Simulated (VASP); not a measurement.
# Nb3Sb: structure and properties in VASP, part 4 of 6

Wanted: the relaxed cell of Nb3Sb and its properties. The start is a cell from a database of measured crystal structures.

VASP 6.6.1, plane waves and PAW; the level of theory is named at each step.

Still holding for the runs below: The k-mesh is coarse for a metal.

So far. Step 6 (Bands along the symmetry lines (PBEsol + D3(BJ))): There is no gap at this level. Step 7 (Density of states (PBEsol + D3(BJ))): The finer mesh and the other smearing move the Fermi level by -0.04 eV from the 5×5×5 run, a small shift, which tests the Fermi level alone. Of the states within 0.3 eV of the Fermi level, the largest shares in the PAW spheres are Nb d 61 %. The rest lies in smaller channels or between the spheres. The relaxed cell has a = 5.171 Å (conventional setting).

**8. Bands along the symmetry lines (PBEsol + D3(BJ) + SOC)**

This step: PBEsol with D3(BJ), spin-orbit coupling; plane waves and PAW (Nb_sv, Sb) (VASP 6.6.1).

Levels along the symmetry lines show where the bands peak and cross; KPOINTS_OPT computes them in the converged potential. Spin-orbit coupling needs spinors and the noncollinear program, where each band holds one electron.

File INCAR:

```
SYSTEM = Nb3Sb
PREC = Accurate
ENCUT = 400
EDIFF = 1E-06
NELM = 100
ISMEAR = 1
SIGMA = 0.2
LREAL = .FALSE.
ALGO = Normal
GGA = PS
IVDW = 12
LNONCOLLINEAR = .TRUE.
MAGMOM = 0 0 0 0 0 0 0 0 0 0 0 0 0 0 0 0 0 0 0 0 0 0 0 0
NBANDS = 108
GGA_COMPAT = .FALSE.
LASPH = .TRUE.
LSORBIT = .TRUE.
LMAXMIX = 4
LORBIT = 11
LWAVE = .FALSE.
LCHARG = .FALSE.
KPAR = 4
```

File POSCAR:

```
Nb3Sb
1.0
    5.1714333228      0.0000000000      0.0000000000
    0.0000000000      5.1714333228      0.0000000000
    0.0000000000      0.0000000000      5.1714333228
Nb Sb
6 2
Direct
    0.2500000000      0.0000000000      0.5000000000
    0.5000000000      0.7500000000      0.0000000000
    0.7500000000      0.0000000000      0.5000000000
    0.5000000000      0.2500000000      0.0000000000
    0.0000000000      0.5000000000      0.7500000000
    0.0000000000      0.5000000000      0.2500000000
    0.0000000000      0.0000000000      0.0000000000
    0.5000000000      0.5000000000      0.5000000000
```

File KPOINTS:

```
Automatic mesh
0
Gamma
4 4 4
0 0 0
```

File KPOINTS_OPT:

```
Line mode
12
Line-mode
Reciprocal
  0.00000000   0.00000000   0.00000000 GAMMA
  0.00000000   0.50000000   0.00000000 X

  0.00000000   0.50000000   0.00000000 X
  0.50000000   0.50000000   0.00000000 M

  0.50000000   0.50000000   0.00000000 M
  0.00000000   0.00000000   0.00000000 GAMMA

  0.00000000   0.00000000   0.00000000 GAMMA
  0.50000000   0.50000000   0.50000000 R

  0.50000000   0.50000000   0.50000000 R
  0.00000000   0.50000000   0.00000000 X

  0.50000000   0.50000000   0.00000000 M
  0.50000000   0.50000000   0.50000000 R
```

Potentials, in the order of the species: Nb_sv and Sb (PBE family, release 64).

Run with:

```
$ mpirun -np 4 vasp_ncl
```

Output:

```text
[... set-up lines as in an earlier step ...]
 entering main loop
       N       E                     dE             d eps       ncg     rms          rms(c)
DAV:   1     0.997511586535E+03    0.99751E+03   -0.40095E+04  2168   0.138E+03
DAV:   2     0.142986205788E+02   -0.98321E+03   -0.95513E+03  2596   0.580E+02
DAV:   3    -0.716832568673E+02   -0.85982E+02   -0.83406E+02  3392   0.124E+02
DAV:   4    -0.803402517632E+02   -0.86570E+01   -0.85779E+01  3872   0.357E+01
DAV:   5    -0.808132119913E+02   -0.47296E+00   -0.47109E+00  3528   0.766E+00    0.213E+01
DAV:   6    -0.784043838879E+02    0.24088E+01   -0.52510E+00  3144   0.132E+01    0.821E+00
DAV:   7    -0.780511329712E+02    0.35325E+00   -0.17020E+00  3400   0.645E+00    0.320E+00
DAV:   8    -0.780446197558E+02    0.65132E-02   -0.12947E-01  3280   0.142E+00    0.188E+00
DAV:   9    -0.780414999668E+02    0.31198E-02   -0.54048E-02  2560   0.120E+00    0.219E-01
DAV:  10    -0.780408124818E+02    0.68748E-03   -0.73845E-03  3064   0.421E-01    0.212E-01
DAV:  11    -0.780409945719E+02   -0.18209E-03   -0.12251E-03  3400   0.164E-01    0.668E-02
DAV:  12    -0.780410222832E+02   -0.27711E-04   -0.11282E-04  3472   0.509E-02    0.322E-02
DAV:  13    -0.780410202638E+02    0.20195E-05   -0.76007E-06  2848   0.137E-02    0.174E-02
DAV:  14    -0.780410182720E+02    0.19918E-05   -0.21965E-06  2056   0.117E-02    0.448E-03
DAV:  15    -0.780410179061E+02    0.36587E-06   -0.25205E-07  1584   0.334E-03
   1 F= -.84342013E+02 E0= -.84345454E+02  d E =0.103240E-01  mag=     0.0000    -0.0000    -0.0000
 Start KPOINTS_OPT (optional k-point list driver)
k-point batch [1-10\72]
       N       E                     dE             ncg
DAV:   1     0.297864053515E+04   -0.72348E+03     2216
DAV:   2    -0.680170492467E+04   -0.97803E+04     2564
DAV:   3    -0.769233718285E+04   -0.89063E+03     3464
DAV:   4    -0.777215680678E+04   -0.79820E+02     3784
DAV:   5    -0.777744726237E+04   -0.52905E+01     3584
DAV:   6    -0.777766545906E+04   -0.21820E+00     3760
DAV:   7    -0.777767869394E+04   -0.13235E-01     3712
DAV:   8    -0.777767947278E+04   -0.77884E-03     3544
DAV:   9    -0.777767953692E+04   -0.64142E-04     2824
DAV:  10    -0.777767954279E+04   -0.58676E-05     2312
DAV:  11    -0.777767954336E+04   -0.56603E-06     1824
[...]
k-point batch [71-72\72]
       N       E                     dE             ncg
DAV:   1     0.173435773360E+05   -0.38423E+04      448
DAV:   2     0.153607198992E+05   -0.19829E+04      516
DAV:   3     0.151943219891E+05   -0.16640E+03      632
DAV:   4     0.151728383840E+05   -0.21484E+02      800
DAV:   5     0.151717566089E+05   -0.10818E+01      632
DAV:   6     0.151716765644E+05   -0.80044E-01      808
DAV:   7     0.151716737669E+05   -0.27975E-02      688
DAV:   8     0.151716734161E+05   -0.35086E-03      704
DAV:   9     0.151716733966E+05   -0.19414E-04      536
DAV:  10     0.151716733940E+05   -0.26013E-05      464
DAV:  11     0.151716733938E+05   -0.20041E-06      376
```

The job ended after 3.8 min (4 MPI ranks of Intel Xeon 6975P-C (Granite Rapids), shared host; peak memory 2.2 GiB; 15 min of CPU time).

Parts of OUTCAR (step 8):

```text
   k-points           NKPTS =     10   k-points in BZ     NKDIM =     10   number of bands    NBANDS=    108

   NELECT =      88.0000    total number of electrons

 E-fermi :  12.5234

 k-point     1 :       0.0000    0.0000    0.0000
  band No.  band energies     occupation
    ...
     84      11.6524      1.00000
     85      12.3161      1.02852
     86      12.3161      1.02852
     87      12.3161      1.02852
     88      12.3161      1.02852
     89      13.8264     -0.00000
     90      13.8264     -0.00000
     91      14.9009     -0.00000
     92      14.9009     -0.00000
     93      14.9614     -0.00000
    ...

 Edisp (eV)   -6.30099

  Total      -0.43552    -0.43552    -0.43552     0.00000     0.00000     0.00000
  in kB      -5.04533    -5.04533    -5.04533     0.00000     0.00000     0.00000
  external pressure =       -5.05 kB  Pullay stress =        0.00 kB

 POSITION                                       TOTAL-FORCE (eV/Angst)
 -----------------------------------------------------------------------------------
      1.29286      0.00000      2.58572        -0.000000      0.000000     -0.000000
      2.58572      3.87857      0.00000         0.000000     -0.000000     -0.000000
      3.87857      0.00000      2.58572        -0.000000     -0.000000     -0.000000
      2.58572      1.29286      0.00000         0.000000     -0.000000     -0.000000
      0.00000      2.58572      3.87857         0.000000      0.000000     -0.000000
      0.00000      2.58572      1.29286         0.000000      0.000000      0.000000
      0.00000      0.00000      0.00000         0.000000      0.000000     -0.000000
      2.58572      2.58572      2.58572         0.000000      0.000000     -0.000000
 -----------------------------------------------------------------------------------
    total drift:                                0.000000      0.000000      0.000000

  FREE ENERGIE OF THE ION-ELECTRON SYSTEM (eV)
  ---------------------------------------------------
  free  energy   TOTEN  =       -84.3420125587 eV

  energy  without entropy=      -84.3523365992  energy(sigma->0) =      -84.34545391

 Spin-Orbit-Coupling matrix elements
 Ion:    1  E_soc:     -0.1773904
 Ion:    2  E_soc:     -0.1773904
 Ion:    3  E_soc:     -0.1773904
 Ion:    4  E_soc:     -0.1773904
 Ion:    5  E_soc:     -0.1773904
 Ion:    6  E_soc:     -0.1773904
 Ion:    7  E_soc:     -0.1107815
 Ion:    8  E_soc:     -0.1107815

 magnetization (x)
# of ion       s       p       d       tot
------------------------------------------
    1        0.000   0.000   0.000   0.000
    2       -0.000   0.000  -0.000  -0.000
    3        0.000   0.000   0.000   0.000
    4       -0.000  -0.000   0.000  -0.000
    5        0.000   0.000   0.000   0.000
    6        0.000  -0.000   0.000   0.000
    7        0.000  -0.000  -0.000  -0.000
    8        0.000   0.000  -0.000   0.000
--------------------------------------------------
tot          0.000   0.000  -0.000  -0.000

 magnetization (y)
# of ion       s       p       d       tot
------------------------------------------
    1       -0.000   0.000   0.000  -0.000
    2        0.000   0.000   0.000   0.000
    3       -0.000   0.000  -0.000  -0.000
    4        0.000   0.000   0.000   0.000
    5       -0.000  -0.000   0.000  -0.000
    6       -0.000   0.000   0.000  -0.000
    7        0.000   0.000   0.000   0.000
    8        0.000   0.000   0.000   0.000
--------------------------------------------------
tot         -0.000   0.000  -0.000  -0.000

 magnetization (z)
# of ion       s       p       d       tot
------------------------------------------
    1        0.000   0.000   0.000   0.000
    2        0.000  -0.000   0.000   0.000
    3       -0.000  -0.000   0.000  -0.000
    4        0.000   0.000  -0.000   0.000
    5        0.000   0.000   0.000   0.000
    6        0.000   0.000   0.000   0.000
    7        0.000   0.000  -0.000   0.000
    8        0.000  -0.000  -0.000   0.000
--------------------------------------------------
tot          0.000  -0.000   0.000   0.000

[... 8 parts as in an earlier step ...]

[... 8 further parts left out ...]
```

Numbers from this step:

| Quantity | Value |
| --- | --- |
| SCF cycles | 15 |
| bands | 108 |
| irreducible k-points | 10 |
| free energy (TOTEN) | -84.3420 eV |
| energy at zero smearing | -84.3455 eV |
| Fermi energy | 12.52 eV |
| pressure | -0.5045 GPa |

On-site spin-orbit energy by atom:

```csv
atom,on-site spin-orbit energy (eV)
Nb1,-0.177
Nb2,-0.177
Nb3,-0.177
Nb4,-0.177
Nb5,-0.177
Nb6,-0.177
Sb7,-0.111
Sb8,-0.111
```

Electronic bands along the path, in eV, zero at the Fermi level; # counts the bands kept:

```csv
point,#33,#34,#37,#38,#39,#40,#41,#42
Γ,-0.21,-0.21,1.30,1.30,2.38,2.38,2.44,2.44
0.45 of the way,-0.16,-0.16,1.57,1.57,2.14,2.14,2.19,2.19
X,-0.56,-0.56,1.48,1.48,1.48,1.48,2.14,2.14
0.55 of the way,-0.43,-0.43,0.97,0.97,1.16,1.16,1.32,1.32
M,-0.01,-0.01,0.43,0.43,0.49,0.49,0.51,0.51
0.55 of the way,-0.33,-0.33,1.13,1.13,1.76,1.76,2.01,2.01
Γ,-0.21,-0.21,1.30,1.30,2.38,2.38,2.44,2.44
0.55 of the way,-0.46,-0.46,0.60,0.60,0.65,0.65,1.68,1.68
R,-0.10,-0.10,-0.05,-0.05,-0.05,-0.05,-0.05,-0.05
0.45 of the way,-0.32,-0.32,0.37,0.37,0.37,0.37,0.94,0.94
X,-0.56,-0.56,1.48,1.48,1.48,1.48,2.14,2.14
jump to M,-0.01,-0.01,0.43,0.43,0.49,0.49,0.51,0.51
0.45 of the way,-0.14,-0.14,0.03,0.03,0.37,0.37,0.40,0.40
R,-0.10,-0.10,-0.05,-0.05,-0.05,-0.05,-0.05,-0.05
```

Of the projections kept (Nb, Sb), the largest for each band there; the rest of the weight can lie on other orbitals:

```csv
point,#33,#34,#37,#38,#39,#40,#41,#42
Γ,Nb 0.99,Nb 0.99,Nb 0.52,Nb 0.52,Nb 1.00,Nb 1.00,Nb 1.00,Nb 1.00
X,Nb 0.96,Nb 0.96,Nb 0.97,Nb 0.97,Nb 0.97,Nb 0.97,Nb 0.98,Nb 0.98
M,Nb 1.00,Nb 1.00,Nb 0.97,Nb 0.97,Nb 0.88,Nb 0.88,Nb 0.97,Nb 0.97
Γ,Nb 0.99,Nb 0.99,Nb 0.52,Nb 0.52,Nb 1.00,Nb 1.00,Nb 1.00,Nb 1.00
R,Nb 0.96,Nb 0.96,Nb 0.95,Nb 0.95,Nb 0.95,Nb 0.95,Nb 0.95,Nb 0.95
X,Nb 0.96,Nb 0.96,Nb 0.97,Nb 0.97,Nb 0.97,Nb 0.97,Nb 0.98,Nb 0.98
```

At these settings, which differ from those of the relaxation, the cell is under a tension of 0.5 GPa.

(Continued in part 5 of 6.)

[Lines on the potential files, build, host, timing and source positions are cut from VASP's logs without a mark.]

[Logs are printed without paths, hosts, clocks, repeated set-up lines and the standing remarks that a program may print on its own settings, such as how far it seeks lower states.]

[Hosts, paths, dates, database ids (printed as entryN), source tags and the programs' standing remarks are cut or masked in the printed files.]

[A measured line is paired with the nearest computed mode of its activity, which favours agreement.]

[In band tables of VASP the shares of atoms and orbitals are scaled to a sum of 1 inside the atoms' spheres.]
